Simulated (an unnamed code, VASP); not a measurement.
# Al16H47 (V_H): VASP beside the unnamed code, part 2 of 2

Aim: how closely do two programs agree when they are given the same cell, functional and k mesh? Of the first pair: The structure shown is the start of the unnamed-code relaxation below; VASP solves that cell, so the two are compared at the walk's first step.

VASP 6.6.1 and the unnamed code.

So far: Starting point; the unnamed code: relaxation, HSE06 form with 15 % exact exchange.

In doubt: the hybrid run may have settled on a false gap or state (step 2), so the values of those runs are not to be relied on; a hybrid run on one k-point (unnamed code), which bears on gaps, levels and energies.

## Step 3: VASP: single point, HSE06 form with 15 % exact exchange, start cell, pair 1

Level of this step: HSE06 form with an exact-exchange share of 0.15, spin-polarised from a ferromagnetic start; plane waves and PAW (Al, H) (VASP).

The same cell, functional, mesh and smearing now go to VASP, with its own data sets.

Lines of VASP's logs that name or quote its potential files are left out.

The run reads the wave functions of an earlier VASP run, which isn't shown here.

INCAR

```
SYSTEM = Al16H47
PREC = Accurate
ENCUT = 400
EDIFF = 1E-06
NELM = 100
ISMEAR = -1
SIGMA = 0.01
LREAL = Auto
ALGO = Normal
LHFCALC = .TRUE.
AEXX = 0.15
GGA = PE
HFSCREEN = 0.208
LASPH = .TRUE.
NELECT = 93
NBANDS = 90
ISPIN = 2
MAGMOM = 0 0 -0 -0 0 0 -0 0 -0 0 0 0 -0 -0 0 -0 0.03 -0 0.03 -0 0.03 0.03 0.03 0 0.02 -0 0.03 0.02 0.02 0 0.04 0 0.02 0.03 0.02 0.02 -0 0.02 0.02 0.02 -0 0.02 -0 0.01 0.02 0.03 0 0.03 -0 0.02 0.03 0.03 0 0.02 0 0.03 0.02 0.03 -0 0.03 -0 0.03 0.02
PRECFOCK = Fast
LORBIT = 11
LWAVE = .FALSE.
LCHARG = .FALSE.
ISIF = 2
NUPDOWN = 1
```

POSCAR

```
Al16H47
1.0
    4.3454532911      2.5088486609      7.8504545064
   -4.3454532911      2.5088486609      7.8504545064
    0.0000000000     -5.0176972212      7.8504545385
Al H
16 47
Direct
    0.2509211092      0.2486198533      0.2499697808
    0.9918079377      0.0060757243      0.0095044452
    0.2454667770      0.2523705447      0.7525361399
    0.9969942592      0.9995256407      0.4998844778
    0.2486971853      0.7499107191      0.2467976940
    0.9990124137      0.4960836869      0.0018178038
    0.2226520781      0.7919827863      0.7604215943
    0.0009904288      0.4978315764      0.5011200973
    0.7583295217      0.2398565687      0.2433980733
    0.4993765527      0.9995437725      0.0005412024
    0.7512812942      0.2475363789      0.7533101769
    0.5014510946      0.0025388167      0.4995188636
    0.7532616346      0.7495796251      0.2497961170
    0.5047466564      0.4966922608      0.9971019946
    0.7492833919      0.7481327639      0.7514982174
    0.5277612148      0.4888699902      0.4572961931
    0.2046455859      0.3737878942      0.0454794404
    0.3751728993      0.0431016737      0.2061478716
    0.4566265598      0.2939277680      0.1227709033
    0.1263166584      0.4519443675      0.2971023031
    0.2952549501      0.1249620139      0.4560380323
    0.0464170080      0.2006011529      0.3788054756
    0.2058620465      0.3745441035      0.5458980627
    0.3803217406      0.0494011430      0.7033325299
    0.4470179699      0.3112438721      0.6290463668
    0.1212129668      0.4571963274      0.7950143676
    0.2936716174      0.1268305650      0.9552143396
    0.0384757281      0.2089987899      0.8826511282
    0.2038016097      0.8773792100      0.0415567226
    0.3700437052      0.5460897811      0.1999802351
    0.4547724908      0.7935173584      0.1241147660
    0.1289971748      0.9507756547      0.2973448878
    0.3061192039      0.6202406335      0.4492293054
    0.0448655437      0.7044054830      0.3756319939
    0.2029866358      0.8574638121      0.5579271851
    0.4443561263      0.8001302876      0.6294178253
    0.1121076923      0.9911874439      0.7892067517
    0.3032854459      0.6199382570      0.9383245627
    0.0504687459      0.7021844152      0.8733673401
    0.7117717564      0.3668134978      0.0404582345
    0.8751504615      0.0285184180      0.2208519983
    0.9603166393      0.2876595414      0.1245558156
    0.6381606672      0.4602735866      0.2580477159
    0.7919794768      0.1310587839      0.4525508822
    0.5462672850      0.2079826685      0.3715447353
    0.6996924198      0.3759057154      0.5473652196
    0.8742818192      0.0426079389      0.7069652642
    0.9558710986      0.2926491498      0.6252566097
    0.6291724713      0.4542770233      0.7922380802
    0.7900525334      0.1249895799      0.9615371290
    0.5456778693      0.2039413689      0.8756369761
    0.7037748682      0.8701556693      0.0487780570
    0.8760005906      0.5423184859      0.2069371406
    0.9579554848      0.7970976978      0.1182141530
    0.6209434642      0.9520941874      0.2984463470
    0.7965818848      0.6255985719      0.4543987877
    0.5473469376      0.6914055566      0.3919811120
    0.7054816220      0.8741636791      0.5446902987
    0.8751247459      0.5439740227      0.7053642117
    0.9537471229      0.7947303406      0.6241240164
    0.6238899473      0.9522791634      0.7974514177
    0.7942521419      0.6237290801      0.9569131174
    0.5444806136      0.7034973959      0.8747016339
```

KPOINTS

```
Automatic mesh
0
Gamma
1 1 1
0 0 0
```

Potentials, in the order of the species: Al and H (PBE family, release 64).

Launch:

```
> export OMP_NUM_THREADS=3
> mpirun -np 1 vasp_gam
```

Numbers of over 12 decimals in the logs are rounded to 6 here.

The log of the run:

```text
[banner, memory and clock lines left out]
running    1 mpi-ranks, on    1 nodes
[...]
Offloading initialized ...    1 GPUs detected
[...]
LDA part: xc-table for (Slater+PW92), standard interpolation
 found WAVECAR, reading the header
 POSCAR, INCAR and KPOINTS ok, starting setup
[...]
reading WAVECAR
 the WAVECAR file was read successfully
 initial charge from wavefunction
 entering main loop
       N       E                     dE             d eps       ncg     rms          rms(c)
DAV:   1    -0.240571046138E+03   -0.24057E+03   -0.21725E+00   488   0.325E+00    0.140E+01
DAV:   2    -0.240580481843E+03   -0.94357E-02   -0.44079E-02   400   0.582E-01    0.888E+00
DAV:   3    -0.240578448852E+03    0.20330E-02   -0.23703E-03   432   0.134E-01    0.542E+00
DAV:   4    -0.240577767709E+03    0.68114E-03   -0.56014E-04   432   0.589E-02    0.327E+00
[...]
DAV:   8    -0.240577458792E+03    0.72060E-05   -0.60627E-06   440   0.678E-03    0.403E-01
DAV:   9    -0.240577457277E+03    0.15149E-05   -0.29209E-06   336   0.413E-03    0.237E-01
DAV:  10    -0.240577457474E+03   -0.19653E-06   -0.18815E-06   256   0.222E-03
   1 F= -.24057746E+03 E0= -.24057746E+03  d E =-.324061E-07  mag=     1.0000
```

From OUTCAR (step 3):

```text
  FREE ENERGIE OF THE ION-ELECTRON SYSTEM (eV)
  ---------------------------------------------------
  free  energy   TOTEN  =      -240.5774574740 eV

  energy  without entropy=     -240.5774574416  energy(sigma->0) =     -240.57745746

 magnetization (x)
# of ion       s       p       d       tot
------------------------------------------
    1       -0.002  -0.002   0.000  -0.004
    2       -0.001  -0.002   0.000  -0.003
    3       -0.002  -0.002   0.000  -0.004
    4       -0.002  -0.002   0.000  -0.003
    5       -0.002  -0.002   0.000  -0.004
    6       -0.001  -0.002   0.000  -0.003
    7       -0.002  -0.003   0.000  -0.005
    8       -0.001  -0.002   0.000  -0.003
    9       -0.001  -0.002   0.000  -0.003
   10       -0.002  -0.002   0.000  -0.004
   11       -0.002  -0.002   0.000  -0.004
   12       -0.002  -0.002   0.000  -0.004
   13       -0.002  -0.002   0.000  -0.004
[...]
--------------------------------------------------
tot          0.517  -0.035   0.000   0.483
```

The run ends at a pressure of -6.41 GPa, with forces up to 0.18 eV/Å.

## Step 4: Differences

Known differences besides the potentials themselves: exact exchange at q = 0 is treated differently, which shows on coarse meshes; VASP keeps PBE cores, the unnamed code makes them for the functional; the cutoff is 420 eV in the unnamed code and 400 eV in VASP (PREC = Accurate, projectors in real space); VASP takes a coarser grid for exact exchange (PRECFOCK = Fast). Total energies have different zeros and are not compared.

Forces on 9 of the 63 atoms, those with the largest forces and the largest differences (eV/Å; atoms numbered as in POSCAR):

```
atom        unnamed x, y, z           VASP x, y, z
 Al7   -0.021, 0.006, 0.002   -0.024, 0.002, 0.014
Al16   0.004, 0.023, -0.006   0.008, 0.035, -0.011
 H19   -0.129, 0.002, 0.004   -0.120, 0.003, 0.007
 H23  -0.057, -0.114, 0.010  -0.054, -0.106, 0.008
 H37  0.129, -0.121, -0.053  0.133, -0.109, -0.059
 H41  -0.083, 0.145, -0.001  -0.079, 0.137, -0.001
 H43   0.037, -0.174, 0.056   0.029, -0.171, 0.060
 H57  0.111, -0.018, -0.064  0.103, -0.019, -0.061
 H63  0.127, -0.006, -0.013  0.119, -0.012, -0.017
```

The forces differ by 4.9 meV/Å r.m.s., which is 8.3 % of the r.m.s. force of 0.059 eV/Å (both taken over all components). Moments aren't recorded for both runs of this pair, so they may hold unlike magnetic states. The cell carries a charge of +2 e against a uniform background, so its pressure also hangs on how the neutralising background is counted, and in a defect's cell a gap may be the spacing between its levels.

## Step 5: unnamed code: relaxation, HSE06 form with 15 % exact exchange

This run makes the geometry at which the two programs are then compared.

The structure compared here is the end of the unnamed-code relaxation.

This is the run of step 2 again, met here at its other cell.

## Step 6: VASP: single point, HSE06 form with 15 % exact exchange, relaxed atoms in a fixed cell, pair 2

The same cell, functional, mesh and smearing now go to VASP, with its own data sets.

The run reads the wave functions of an earlier VASP run, which isn't shown here.

INCAR is that of step 3.

POSCAR

```
Al16H47
1.0
    4.3454532957      2.5088486675      7.8504545000
   -4.3454532968      2.5088486631      7.8504545020
   -0.0000000043     -5.0176972212      7.8504545380
Al H
16 47
Direct
    0.2507900000      0.2489300000      0.2498400000
    0.9917600000      0.0061900000      0.0090000000
    0.2455000000      0.2525200000      0.7524200000
    0.9975100000      0.9993100000      0.4998500000
    0.2489500000      0.7500800000      0.2466500000
    0.9993000000      0.4963400000      0.0018500000
    0.2233800000      0.7902600000      0.7607200000
    0.0006900000      0.4979400000      0.5012200000
    0.7585600000      0.2403300000      0.2431000000
    0.4994400000      0.9995400000      0.0004200000
    0.7509700000      0.2473900000      0.7531600000
    0.5012700000      0.0027100000      0.4993000000
    0.7527600000      0.7495100000      0.2500700000
    0.5046800000      0.4969200000      0.9968800000
    0.7495600000      0.7481700000      0.7513900000
    0.5270800000      0.4885800000      0.4588500000
    0.2001700000      0.3749700000      0.0498800000
    0.3751100000      0.0485400000      0.2007500000
    0.4508700000      0.2996200000      0.1238900000
    0.1258800000      0.4473900000      0.3019600000
    0.3000200000      0.1244500000      0.4512900000
    0.0520200000      0.1953400000      0.3780100000
    0.2003500000      0.3754400000      0.5511600000
    0.3789400000      0.0545400000      0.6983600000
    0.4428500000      0.3157100000      0.6279500000
    0.1230100000      0.4526400000      0.7995300000
    0.2994900000      0.1258900000      0.9495200000
    0.0435400000      0.2040800000      0.8829400000
    0.1992100000      0.8771400000      0.0461700000
    0.3712600000      0.5510800000      0.1949000000
    0.4502000000      0.7981600000      0.1245200000
    0.1289000000      0.9462000000      0.3020300000
    0.3098500000      0.6213300000      0.4451200000
    0.0501300000      0.6995800000      0.3749200000
    0.1997100000      0.8579400000      0.5614500000
    0.4406000000      0.8041300000      0.6285900000
    0.1123000000      0.9850600000      0.7938900000
    0.3072500000      0.6210200000      0.9339100000
    0.0552400000      0.6978200000      0.8738300000
    0.7068300000      0.3668300000      0.0451000000
    0.8751600000      0.0339600000      0.2153100000
    0.9562300000      0.2924300000      0.1237400000
    0.6380500000      0.4556000000      0.2640500000
    0.7975500000      0.1307400000      0.4475200000
    0.5510400000      0.2032900000      0.3717500000
    0.6948100000      0.3749900000      0.5518800000
    0.8748400000      0.0472000000      0.7020300000
    0.9506700000      0.2974700000      0.6261000000
    0.6273200000      0.4496900000      0.7967200000
    0.7940600000      0.1259300000      0.9569200000
    0.5501000000      0.1993500000      0.8748100000
    0.6980500000      0.8708400000      0.0542800000
    0.8753000000      0.5473900000      0.2022600000
    0.9526000000      0.8019800000      0.1182300000
    0.6213700000      0.9473100000      0.3030500000
    0.8015400000      0.6250100000      0.4493200000
    0.5507100000      0.6875500000      0.3920500000
    0.7001700000      0.8750900000      0.5496100000
    0.8751400000      0.5488700000      0.7004300000
    0.9487700000      0.7999300000      0.6247600000
    0.6243500000      0.9474700000      0.8020400000
    0.7995300000      0.6227300000      0.9520000000
    0.5498400000      0.6982900000      0.8736000000
```

KPOINTS is that of step 3.

The log of the run:

```text
[... set-up lines as in an earlier step ...]
 entering main loop
       N       E                     dE             d eps       ncg     rms          rms(c)
DAV:   1    -0.240674997876E+03   -0.24067E+03   -0.21821E+00   496   0.325E+00    0.141E+01
DAV:   2    -0.240686329206E+03   -0.11331E-01   -0.43455E-02   400   0.588E-01    0.896E+00
DAV:   3    -0.240684180988E+03    0.21482E-02   -0.37062E-03   432   0.163E-01    0.546E+00
DAV:   4    -0.240683533943E+03    0.64704E-03   -0.10809E-03   432   0.762E-02    0.330E+00
[...]
DAV:  10    -0.240683233560E+03   -0.18904E-05   -0.20240E-05   432   0.731E-03    0.139E-01
DAV:  11    -0.240683236953E+03   -0.33930E-05   -0.18517E-05   352   0.453E-03    0.829E-02
DAV:  12    -0.240683236868E+03    0.84680E-07   -0.95877E-06   400   0.708E-03
   1 F= -.24068324E+03 E0= -.24068324E+03  d E =-.296199E-06  mag=     1.0000
```

OUTCAR, selected parts (step 6):

```text
  FREE ENERGIE OF THE ION-ELECTRON SYSTEM (eV)
  ---------------------------------------------------
  free  energy   TOTEN  =      -240.6832368679 eV

  energy  without entropy=     -240.6832365717  energy(sigma->0) =     -240.68323672

 magnetization (x)
# of ion       s       p       d       tot
------------------------------------------
    1       -0.002  -0.002   0.000  -0.004
    2       -0.001  -0.001   0.000  -0.002
    3       -0.002  -0.002   0.000  -0.004
    4       -0.001  -0.002   0.000  -0.003
    5       -0.002  -0.002   0.000  -0.004
    6       -0.001  -0.002   0.000  -0.003
    7       -0.002  -0.002   0.000  -0.004
    8       -0.002  -0.002   0.000  -0.004
    9       -0.001  -0.001   0.000  -0.002
   10       -0.002  -0.002   0.000  -0.004
   11       -0.002  -0.002   0.000  -0.004
   12       -0.002  -0.002   0.000  -0.004
   13       -0.002  -0.002   0.000  -0.004
[...]
--------------------------------------------------
tot          0.520  -0.034   0.000   0.485
```

The run ends at a pressure of -4.78 GPa, with forces up to 0.020 eV/Å.

## Step 7: Side by side

Both answers:

```csv
quantity,unnamed code,VASP,difference
"total moment, fixed by the input (μB)",1.00,1.00,0.00
```

The cell carries a charge of +2 e against a uniform background, so its pressure also hangs on how the neutralising background is counted, and in a defect's cell a gap may be the spacing between its levels.

## Step 8: Summary of results

```
r.m.s. force difference (single point, HSE06 form with 15 % exact exchange, start cell, pair 1)                                           : 4.9 meV/Å
difference in total moment, fixed by the input (single point, HSE06 form with 15 % exact exchange, relaxed atoms in a fixed cell, pair 2) : 0 μB
```

What this shows: The r.m.s. force difference is 4.9 meV/Å (single point, HSE06 form with 15 % exact exchange, start cell, pair 1), within the 12 meV/Å picked in this series as the mark of a large difference. Such differences can come from data sets, numerical settings and the points named under the comparisons, not from the functional's error against experiment.

[Lines on the potential files, build, host, timing and source positions are cut from VASP's logs without a mark.]

[Logs are printed without paths, hosts, clocks, repeated set-up lines and the standing remarks that a program may print on its own settings, such as how far it seeks lower states.]

[Hosts, paths, dates, database ids (printed as entryN), source tags and the programs' standing remarks are cut or masked in the printed files.]

[VASP runs that did not converge can be left out without a line of their own.]
